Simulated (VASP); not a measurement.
# NbReSi (P1) in VASP: notebook

The runs below take NbReSi through single point, with PBEsol.

Everything below comes from runs of VASP 6.6.1. Logs are shortened: lines on timing, memory, paths and dates and some standing lists are left out, and cuts for length are marked.

## 1. The cell of the first run

The typed cell holds 18 atoms: a = 6.817 Å, b = 6.817 Å, c = 6.553 Å, α = 90.00°, β = 90.00°, γ = 120.00°.

## 2. Single point, PBEsol

INCAR reads:

```
PREC = Accurate
ENCUT = 520
EDIFF = 1E-6
ISMEAR = 0
SIGMA = 0.05
LREAL = Auto
LASPH = T
NELM = 100
ALGO = Normal
ISIF = 2
LWAVE = F
LCHARG = F
GGA = PS
NBANDS = 87
```

KPOINTS reads:

```
Automatic mesh
0
Gamma
  3 3 2
```

POSCAR reads:

```
NbReSi
1.0
    6.8170310579      0.0000000000      0.0000000000
   -3.4085155289      5.9037220746      0.0000000000
    0.0000000000      0.0000000000      6.5534252130
Nb Re Si
6 6 6
Direct
    0.4137135416      0.3881590243      0.2632608054
    0.5907424538      0.9781676588      0.2341676223
    1.0015980369      0.6159742878      0.2426087044
    0.3976460426      0.4088745997      0.7494247421
    0.6079710252      1.0169545456      0.7346169131
    0.9819355885      0.5714350976      0.7528276954
    0.7561810387      0.7397641598      0.0064756976
    0.2832705781      0.0112630641     -0.0199904624
   -0.0026443961      0.2646958953      0.0029535700
    0.7255145270      0.7379092283      0.4995798218
    0.2673884657      0.0112754292      0.5155435349
   -0.0003946367      0.2566694334      0.4884590723
    0.6535084347      0.3271287123     -0.0176471076
    0.3350990957      0.6526125301      0.0057354740
   -0.0022705616      0.9921713668      0.2552344683
    0.6780093333      0.3237440679      0.5025828316
    0.3094608614      0.6497052116      0.4781943637
   -0.0094660231      1.0037037525      0.7408621968
```

Potentials or basis: VASP PAW PBE potentials, release 64 (Nb_sv, Re, Si).

On the command line:

```bash
$ cat potpaw_PBE.64/Nb_sv/POTCAR potpaw_PBE.64/Re/POTCAR potpaw_PBE.64/Si/POTCAR > POTCAR
$ mpirun -np 1 vasp_std > vasp.out
```

OUTCAR:

```text
PREC = Accurate
   ENCUT = 520
   EDIFF = 1E-6
   ISMEAR = 0
   LREAL = Auto
   LASPH = T
   NELM = 100
   ISIF = 2
   GGA = PS

 ion  position               nearest neighbor table
   1  0.414  0.388  0.263-  16 2.59  13 2.63  17 2.63  14 2.71  10 2.74  15 2.77  11 2.79  12 2.90
                             7 2.90   8 2.92   9 3.05
   2  0.591  0.978  0.234-  14 2.52  17 2.64  15 2.73  13 2.75  16 2.76   8 2.77   7 2.82  10 2.84
                             9 2.89  11 2.97  12 2.98
   3  0.002  0.616  0.243-  17 2.52  15 2.58  14 2.66   7 2.71  16 2.71  13 2.78   9 2.85  12 2.93
                            10 2.94   8 2.96  11 2.98
   4  0.398  0.409  0.749-  14 2.54  13 2.58  17 2.68  18 2.77  10 2.77  16 2.78  11 2.84   8 2.85
                             7 2.90   9 2.91  12 2.92
   5  0.608  0.017  0.735-  16 2.43  13 2.56  18 2.65  11 2.71   8 2.72  12 2.84  17 2.85  10 2.86
                            14 2.86   9 2.92   7 3.11
   6  0.982  0.571  0.753-  13 2.51  16 2.52   9 2.70  17 2.71  14 2.74  12 2.81   7 2.87  18 2.92
                            10 3.01   8 3.04  11 3.06
   7  0.756  0.740  0.006-  15 2.34  18 2.44  13 2.54  14 2.62   3 2.71   2 2.82   6 2.87   4 2.90
                             1 2.90   9 3.10   5 3.11   8 3.12  10 3.24  10 3.33
   8  0.283  0.011  0.980-  13 2.36  18 2.52  15 2.61  14 2.64   5 2.72   2 2.77   4 2.85   1 2.92
                             3 2.96   6 3.04  11 3.05   7 3.12   9 3.19
   9  0.997  0.265  0.003-  18 2.46  15 2.49  14 2.49  13 2.59   6 2.70   3 2.85   2 2.89   4 2.91
                             5 2.92   1 3.05   7 3.10  12 3.18   8 3.19  12 3.37
  10  0.726  0.738  0.500-  18 2.40  15 2.41  17 2.59  16 2.68   1 2.74   4 2.77   2 2.84   5 2.86
                             3 2.94   6 3.01  12 3.07  11 3.20   7 3.24   7 3.33
  11  0.267  0.011  0.516-  18 2.38  15 2.46  16 2.53  17 2.63   5 2.71   1 2.79   4 2.84   2 2.97
                             3 2.98  12 3.04   8 3.05   6 3.06  10 3.20
  12  1.000  0.257  0.488-  15 2.36  18 2.37  17 2.45  16 2.45   6 2.81   5 2.84   1 2.90   4 2.92
                             3 2.93   2 2.98  11 3.04  10 3.07   9 3.18   9 3.37
  13  0.654  0.327  0.982-   8 2.36   6 2.51   7 2.54   5 2.56   4 2.58   9 2.59   1 2.63   2 2.75
                             3 2.78
  14  0.335  0.653  0.006-   9 2.49   2 2.52   4 2.54   7 2.62   8 2.64   3 2.66   1 2.71   6 2.74
                             5 2.86  17 3.10
  15  0.998  0.992  0.255-   7 2.34  12 2.36  10 2.41  11 2.46   9 2.49   3 2.58   8 2.61   2 2.73
                             1 2.77
  16  0.678  0.324  0.503-   5 2.43  12 2.45   6 2.52  11 2.53   1 2.59  10 2.68   3 2.71   2 2.76
                             4 2.78
  17  0.309  0.650  0.478-  12 2.45   3 2.52  10 2.59  11 2.63   1 2.63   2 2.64   4 2.68   6 2.71
                             5 2.85  14 3.10
  18  0.991  0.004  0.741-  12 2.37  11 2.38  10 2.40   7 2.44   9 2.46   8 2.52   5 2.65   4 2.77
                             6 2.92

  LATTYP: Found a hexagonal cell.
 ALAT       =     6.8170310579
 C/A-ratio  =     0.9613312830

  Lattice vectors:

 A1 = (   6.8170310579,   0.0000000000,   0.0000000000)
 A2 = (  -3.4085155289,   5.9037220746,   0.0000000000)
 A3 = (   0.0000000000,   0.0000000000,   6.5534252130)

Analysis of symmetry for initial positions (statically):
=====================================================================
 Subroutine PRICEL returns:
 Original cell was already a primitive cell.

 Routine SETGRP: Setting up the symmetry group for a
 hexagonal supercell.

 Subroutine GETGRP returns: Found  1 space group operations
 (whereof  1 operations were pure point group operations)
 out of a pool of 24 trial point group operations.

The static configuration has the point symmetry C_1 .

Analysis of symmetry for dynamics (positions and initial velocities):
=====================================================================
 Subroutine PRICEL returns:
 Original cell was already a primitive cell.

 Routine SETGRP: Setting up the symmetry group for a
 hexagonal supercell.

 Subroutine GETGRP returns: Found  1 space group operations
 (whereof  1 operations were pure point group operations)
 out of a pool of 24 trial point group operations.

The dynamic configuration has the point symmetry C_1 .

 Subroutine INISYM returns: Found  1 space group operations
 (whereof  1 operations are pure point group operations),
 and found     1 'primitive' translations

[... 64 lines left out ...]

  Cartesian coordinates                     Fractional coordinates (reciprocal lattice)
     0.048897142  0.028230778  0.000000000     0.333333333  0.000000000  0.000000000
     0.000000000  0.056461556  0.000000000     0.000000000  0.333333333  0.000000000
     0.000000000  0.000000000  0.076295980     0.000000000  0.000000000  0.500000000

  Length of vectors
     0.056461556  0.056461556  0.076295980

  Shift w.r.t. Gamma in fractional coordinates (k-lattice)
     0.000000000  0.000000000  0.000000000

 Subroutine IBZKPT returns following result:
 ===========================================

 Found     10 irreducible k-points:

 Following reciprocal coordinates:
            Coordinates               Weight
  0.000000  0.000000  0.000000      1.000000
  0.333333  0.000000  0.000000      2.000000
  0.000000  0.333333  0.000000      2.000000
 -0.333333  0.333333  0.000000      2.000000
  0.333333  0.333333  0.000000      2.000000
  0.000000  0.000000  0.500000      1.000000
  0.333333  0.000000  0.500000      2.000000
  0.000000  0.333333  0.500000      2.000000
 -0.333333  0.333333  0.500000      2.000000
  0.333333  0.333333  0.500000      2.000000
   k-points           NKPTS =     10   k-points in BZ     NKDIM =     10   number of bands    NBANDS=     87
   number of dos      NEDOS =    301   number of ions     NIONS =     18
   total plane-waves  NPLWV = 145800
   dimension x,y,z NGX =    54 NGY =   54 NGZ =   50
   dimension x,y,z NGXF=   108 NGYF=  108 NGZF=  100
   ions per type =               6   6   6
   NGX,Y,Z   is equivalent  to a cutoff of  13.17, 13.17, 12.68 a.u.
   NGXF,Y,Z  is equivalent  to a cutoff of  26.34, 26.34, 25.37 a.u.
 SYSTEM =  unknown system
   PREC   = accura    normal or accurate (medium, high low for compatibility)
   ISTART =      0    job   : 0-new  1-cont  2-samecut
   ICHARG =      2    charge: 1-file 2-atom 10-const
   ISPIN  =      1    spin polarized calculation?
   LNONCOLLINEAR =      F non collinear calculations
   LSORBIT =      F    spin-orbit coupling
   LASPH  =      T    aspherical Exc in radial PAW
   ENCUT  =  520.0 eV  38.22 Ry    6.18 a.u.  12.68 12.68 12.19*2*pi/ulx,y,z
   NELM   =    100;   NELMIN=  2; NELMDL= -5     # of ELM steps
   EDIFF  = 0.1E-05   stopping-criterion for ELM
   LREAL  =      T    real-space projection
   EDIFFG = 0.1E-04   stopping-criterion for IOM
   NSW    =      0    number of steps for IOM
   IBRION =     -1    ionic relax: 0-MD 1-quasi-New 2-CG
   NFREE  =      0    steps in history (QN), initial steepest desc. (CG)
   ISIF   =      2    stress and relaxation
   ISYM   =      2    0-nonsym 1-usesym 2-fastsym
   POTIM  = 0.5000    time-step for ionic-motion
   TEBEG  =    0.0;   TEEND  =   0.0 temperature during run
   PSTRESS=    0.0 pullay stress
   NELECT =     144.0000    total number of electrons
   NUPDOWN=      -1.0000    fix difference up-down
   EMIN   =  10.00;   EMAX   =-10.00  energy-range for DOS
   EFERMI =   0.00;   METHOD = LEGACY
   ISMEAR =     0;   SIGMA  =   0.05  broadening in eV -4-tet -1-fermi 0-gaus
   EFERMI_NEDOS =   21; number of points for ismear=-14 and -15
   IALGO  =     38    algorithm
   IMIX   =      4    mixing-type and parameters
     AMIX     =   0.40;   BMIX     =  1.00
     AMIX_MAG =   1.60;   BMIX_MAG =  1.00
  volume/ion in A,a.u.               =      14.65        98.88
  Fermi-wavevector in a.u.,A,eV,Ry     =   1.338030  2.528510 24.358837  1.790324
  Thomas-Fermi vector in A             =   2.466532
   LORBIT       =      0    0 simple, 1 ext, 2 COOP (PROOUT), +10 PAW based schemes
   GGA     = PS    functional components
   LHFCALC =     F    Hartree Fock is set to
   AEXX    =    0.0000 exact exchange contribution
   IVDW    =     0    specifies the selected vdW correction
   LEPSILON=     F    determine dielectric tensor
   LRPA    =     F    only Hartree local field effects (RPA)
 non-spin polarized calculation
 Gauss-broadening in eV      SIGMA  =   0.05
  energy-cutoff  :      520.00
  volume of cell :      263.75
 maximum number of plane-waves:      7165
 NGX is ok and might be reduce to    54
   NGX = 25   NGY = 25   NGZ = 25

 number of electron     143.9999999 magnetization

 Free energy of the ion-electron system (eV)
  ---------------------------------------------------
  ext. energy  EPLUGINS =         0.00000000
  ---------------------------------------------------
  free energy    TOTEN  =      -188.70665522 eV

  energy without entropy =     -188.68834640  energy(sigma->0) =     -188.69750081

 E-fermi :  11.0803     XC(G=0): -12.9217

 val. band max:       11.0745570460   @ k =  -0.3333   0.3333   0.0000
 cond. band min:      11.0928219750   @ k =  -0.3333   0.3333   0.5000
 fundamental gap:      0.0182649290
 Fermi energy:        11.0802731769

 k-point     1 :       0.0000    0.0000    0.0000
  band No.  band energies     occupation
      1     -44.1181      2.00000
      2     -44.1016      2.00000
      3     -44.0966      2.00000
      4     -44.0721      2.00000
      5     -44.0516      2.00000
      6     -44.0478      2.00000
[... 859 lines left out ...]
     83      12.4228      0.00000
     84      12.5118      0.00000
 [bands above 84 left out]

------------------------ aborting loop because EDIFF is reached ----------------------------------------

  FORCE on cell =-STRESS in cart. coord.  units (eV):
  Direction    XX          YY          ZZ          XY          YZ          ZX
  --------------------------------------------------------------------------------------
  -------------------------------------------------------------------------------------
  Total        6.0152181      7.5701527      4.5415571     -0.0142484      0.6420082      0.2304858
  in kB       36.5403276     45.9860066     27.5883568     -0.0865538      3.8999734      1.4001200
  external PRESSURE =      36.7048970 kB  Pullay stress =       0.0000000 kB

 VOLUME and BASIS-vectors are now :
 -----------------------------------------------------------------------------
  energy-cutoff  :      520.00
  volume of cell :      263.75
      direct lattice vectors                 reciprocal lattice vectors
     6.817031058  0.000000000  0.000000000     0.146691425  0.084692334  0.000000000
    -3.408515529  5.903722075  0.000000000     0.000000000  0.169384667  0.000000000
     0.000000000  0.000000000  6.553425213     0.000000000  0.000000000  0.152591960

 POSITION                                       TOTAL-FORCE (eV/Angst)
 -----------------------------------------------------------------------------------
      1.49725      2.29158      1.72526        -0.334624      0.126463     -1.118922
      0.69301      5.77483      1.53460        -0.308112      1.309481      0.645818
     -2.08866      3.63654      1.58992         0.335787     -1.095974     -0.256335
      1.31711      2.41388      4.91130        -0.001301     -0.070291     -0.584097
      4.08677      0.10009      4.81426         0.078683     -2.175319      0.867175
      4.74614      3.37359      4.93360         0.548529      2.303760     -0.134386
[... 10 lines left out ...]
     -0.10493      3.83568      3.13381         0.808758      1.411268      1.281648
      6.73988      0.02187      4.85518         0.965314     -0.366270      1.484760
 -----------------------------------------------------------------------------------
    total drift:                               -0.005056     -0.003972      0.002964

  FREE ENERGIE OF THE ION-ELECTRON SYSTEM (eV)
  ---------------------------------------------------
  free  energy   TOTEN  =      -188.7066552154 eV

  energy  without entropy=     -188.6883464013  energy(sigma->0) =     -188.69750081
```

Run time: 14 min. Hardware: 1 thread of Intel Xeon 6975P-C (Granite Rapids), shared host; peak memory 0.46 GiB.

What came out:

```yaml
Free_energy: -188.7067 eV
Pressure: 3.7 GPa
Largest_force: 3.365 eV/Å
Band_gap_on_the_k_mesh: zero (band 72 reaches 11.44 eV, above the bottom of band 73 at 11.03 eV)
```

Forces on the atoms (eV/Å):
```
Nb  -0.335  0.126 -1.119
Nb  -0.308  1.309  0.646
Nb   0.336 -1.096 -0.256
Nb  -0.001 -0.070 -0.584
Nb   0.079 -2.175  0.867
Nb   0.549  2.304 -0.134
Re  -1.300  0.000 -1.104
Re  -2.691 -1.973  0.435
Re   0.620 -1.301  0.512
Re   0.849 -0.475  0.248
Re  -0.155 -1.309 -0.643
Re   0.149  0.047 -0.277
Si   1.196  0.672  1.597
Si  -0.506  0.675 -0.656
Si   1.121  1.185 -0.808
Si  -1.378  1.037 -1.490
Si   0.809  1.411  1.282
Si   0.965 -0.366  1.485
```

Levels at points of the mesh, in eV from the Fermi level:
| k point | band 68 | band 69 | band 70 | band 71 | band 72 | band 73 | band 74 | band 75 | band 76 | band 77 |
| --- | --- | --- | --- | --- | --- | --- | --- | --- | --- | --- |
| (0.00, 0.00, 0.00) | -1.13 | -0.70 | -0.51 | -0.44 | 0.04 | 0.23 | 0.37 | 0.48 | 0.58 | 0.80 |
| (0.00, 0.00, 0.50) | -1.58 | -1.22 | -1.00 | 0.33 | 0.36 | 0.47 | 0.61 | 0.74 | 0.81 | 0.91 |

Caveat: the k points lie up to 0.48 Å⁻¹ apart; the PAW data sets were made with another functional, which shifts forces and pressure a little; spin-orbit coupling is left out, which moves the levels of the heavy elements.

## 3. Single point, PBEsol

INCAR reads:

```
ALGO     = Normal         # electronic algorithm
EDIFF    = 1E-7           # SCF threshold, eV
ENCUT    = 520            # plane-wave cutoff, eV
GGA      = PS             # functional
ISIF     = 2              # what is computed and relaxed
ISMEAR   = 0              # smearing method
LASPH    = True           # aspherical terms in the spheres
LCHARG   = True           # write CHGCAR
LELF     = True           # ELF
LREAL    = Auto         
LVHAR    = True         
LWAVE    = False          # write WAVECAR
NBANDS   = 87             # bands
NELM     = 100            # most SCF steps
PREC     = Accurate       # precision mode
SIGMA    = 0.05           # smearing width, eV
```

KPOINTS reads:

```
k-points
0
Gamma
  3 3 2
```

POSCAR reads:

```
NbReSi
1.0
    6.8170310579      0.0000000000      0.0000000000
   -3.4085155289      5.9037220746      0.0000000000
    0.0000000000      0.0000000000      6.5534252130
Nb Re Si
6 6 6
Direct
    0.4293079330      0.3911589961      0.2528876040
    0.5851281286      0.9755025605      0.2354493948
    1.0058063669      0.6035487367      0.2393711607
    0.4112234475      0.4288121914      0.7534141063
    0.6040009598      1.0047920490      0.7306081697
    0.9809785989      0.5804094361      0.7542577872
    0.7561594287      0.7437106531      0.0061726500
    0.2769113338      0.0122798802     -0.0193680397
   -0.0078887629      0.2589420675      0.0012131061
    0.7262840897      0.7385872751      0.5012697777
    0.2646025824      0.0161742031      0.5141254978
    0.0031488005      0.2617897625      0.4774834378
    0.6747861399      0.3457068226     -0.0045608211
    0.3304717163      0.6521592567      0.0035117514
    0.0348895370      1.0082788324      0.2478091910
    0.6675319797      0.3266939019      0.4698121822
    0.3372466718      0.6637666798      0.4824672438
    0.0044578778      1.0023661218      0.7579317439
```

Potentials or basis: VASP PAW PBE potentials, release 64 (Nb_sv, Re, Si).

On the command line:

```bash
$ cat potpaw_PBE.64/Nb_sv/POTCAR potpaw_PBE.64/Re/POTCAR potpaw_PBE.64/Si/POTCAR > POTCAR
$ mpirun -np 1 vasp_std > vasp.out
```

Wall time 15 min (1 thread of Intel Xeon 6975P-C (Granite Rapids), shared host); peak memory 0.45 GiB.

The run converged. Its results:

```yaml
Free_energy: -188.7217 eV
Pressure: 3.6 GPa
Largest_force: 3.041 eV/Å
Band_gap_on_the_k_mesh: zero (band 72 reaches 11.43 eV, above the bottom of band 73 at 10.97 eV)
```

Forces on the atoms (eV/Å):
```
Nb  -2.684  0.985 -1.035
Nb   0.629  1.372 -0.186
Nb   0.234  0.583  0.686
Nb   0.332 -1.542 -1.149
Nb   0.112  0.085  0.840
Nb   0.934  1.203 -1.573
Re  -0.868  0.471  0.038
Re   0.050 -1.093  0.033
Re   0.864 -0.390  0.439
Re   2.385  1.293 -0.315
Re   1.090 -1.646  0.671
Re   0.054 -0.531  1.147
Si   0.046 -1.687 -0.237
Si  -0.429  0.924 -0.503
Si  -1.449 -0.476 -0.321
Si   1.216  0.188  2.234
Si  -1.564 -0.200  0.781
Si  -0.954  0.463 -1.548
```

Stress tensor (GPa, compression positive):
```
 4.69 -0.31  0.13
-0.31  1.51  0.29
 0.13  0.29  4.69
```

Levels at points of the mesh, in eV from the Fermi level:
```csv
k point,band 69,band 70,band 71,band 72,band 73,band 74,band 75,band 76
"(0.00, 0.00, 0.00)",-0.74,-0.43,-0.37,-0.01,0.23,0.33,0.43,0.50
"(0.00, 0.00, 0.50)",-1.25,-0.95,0.18,0.37,0.62,0.66,0.72,0.92
```

Caveat: the k points lie up to 0.48 Å⁻¹ apart; the PAW data sets were made with another functional, which shifts forces and pressure a little; spin-orbit coupling is left out, which moves the levels of the heavy elements.
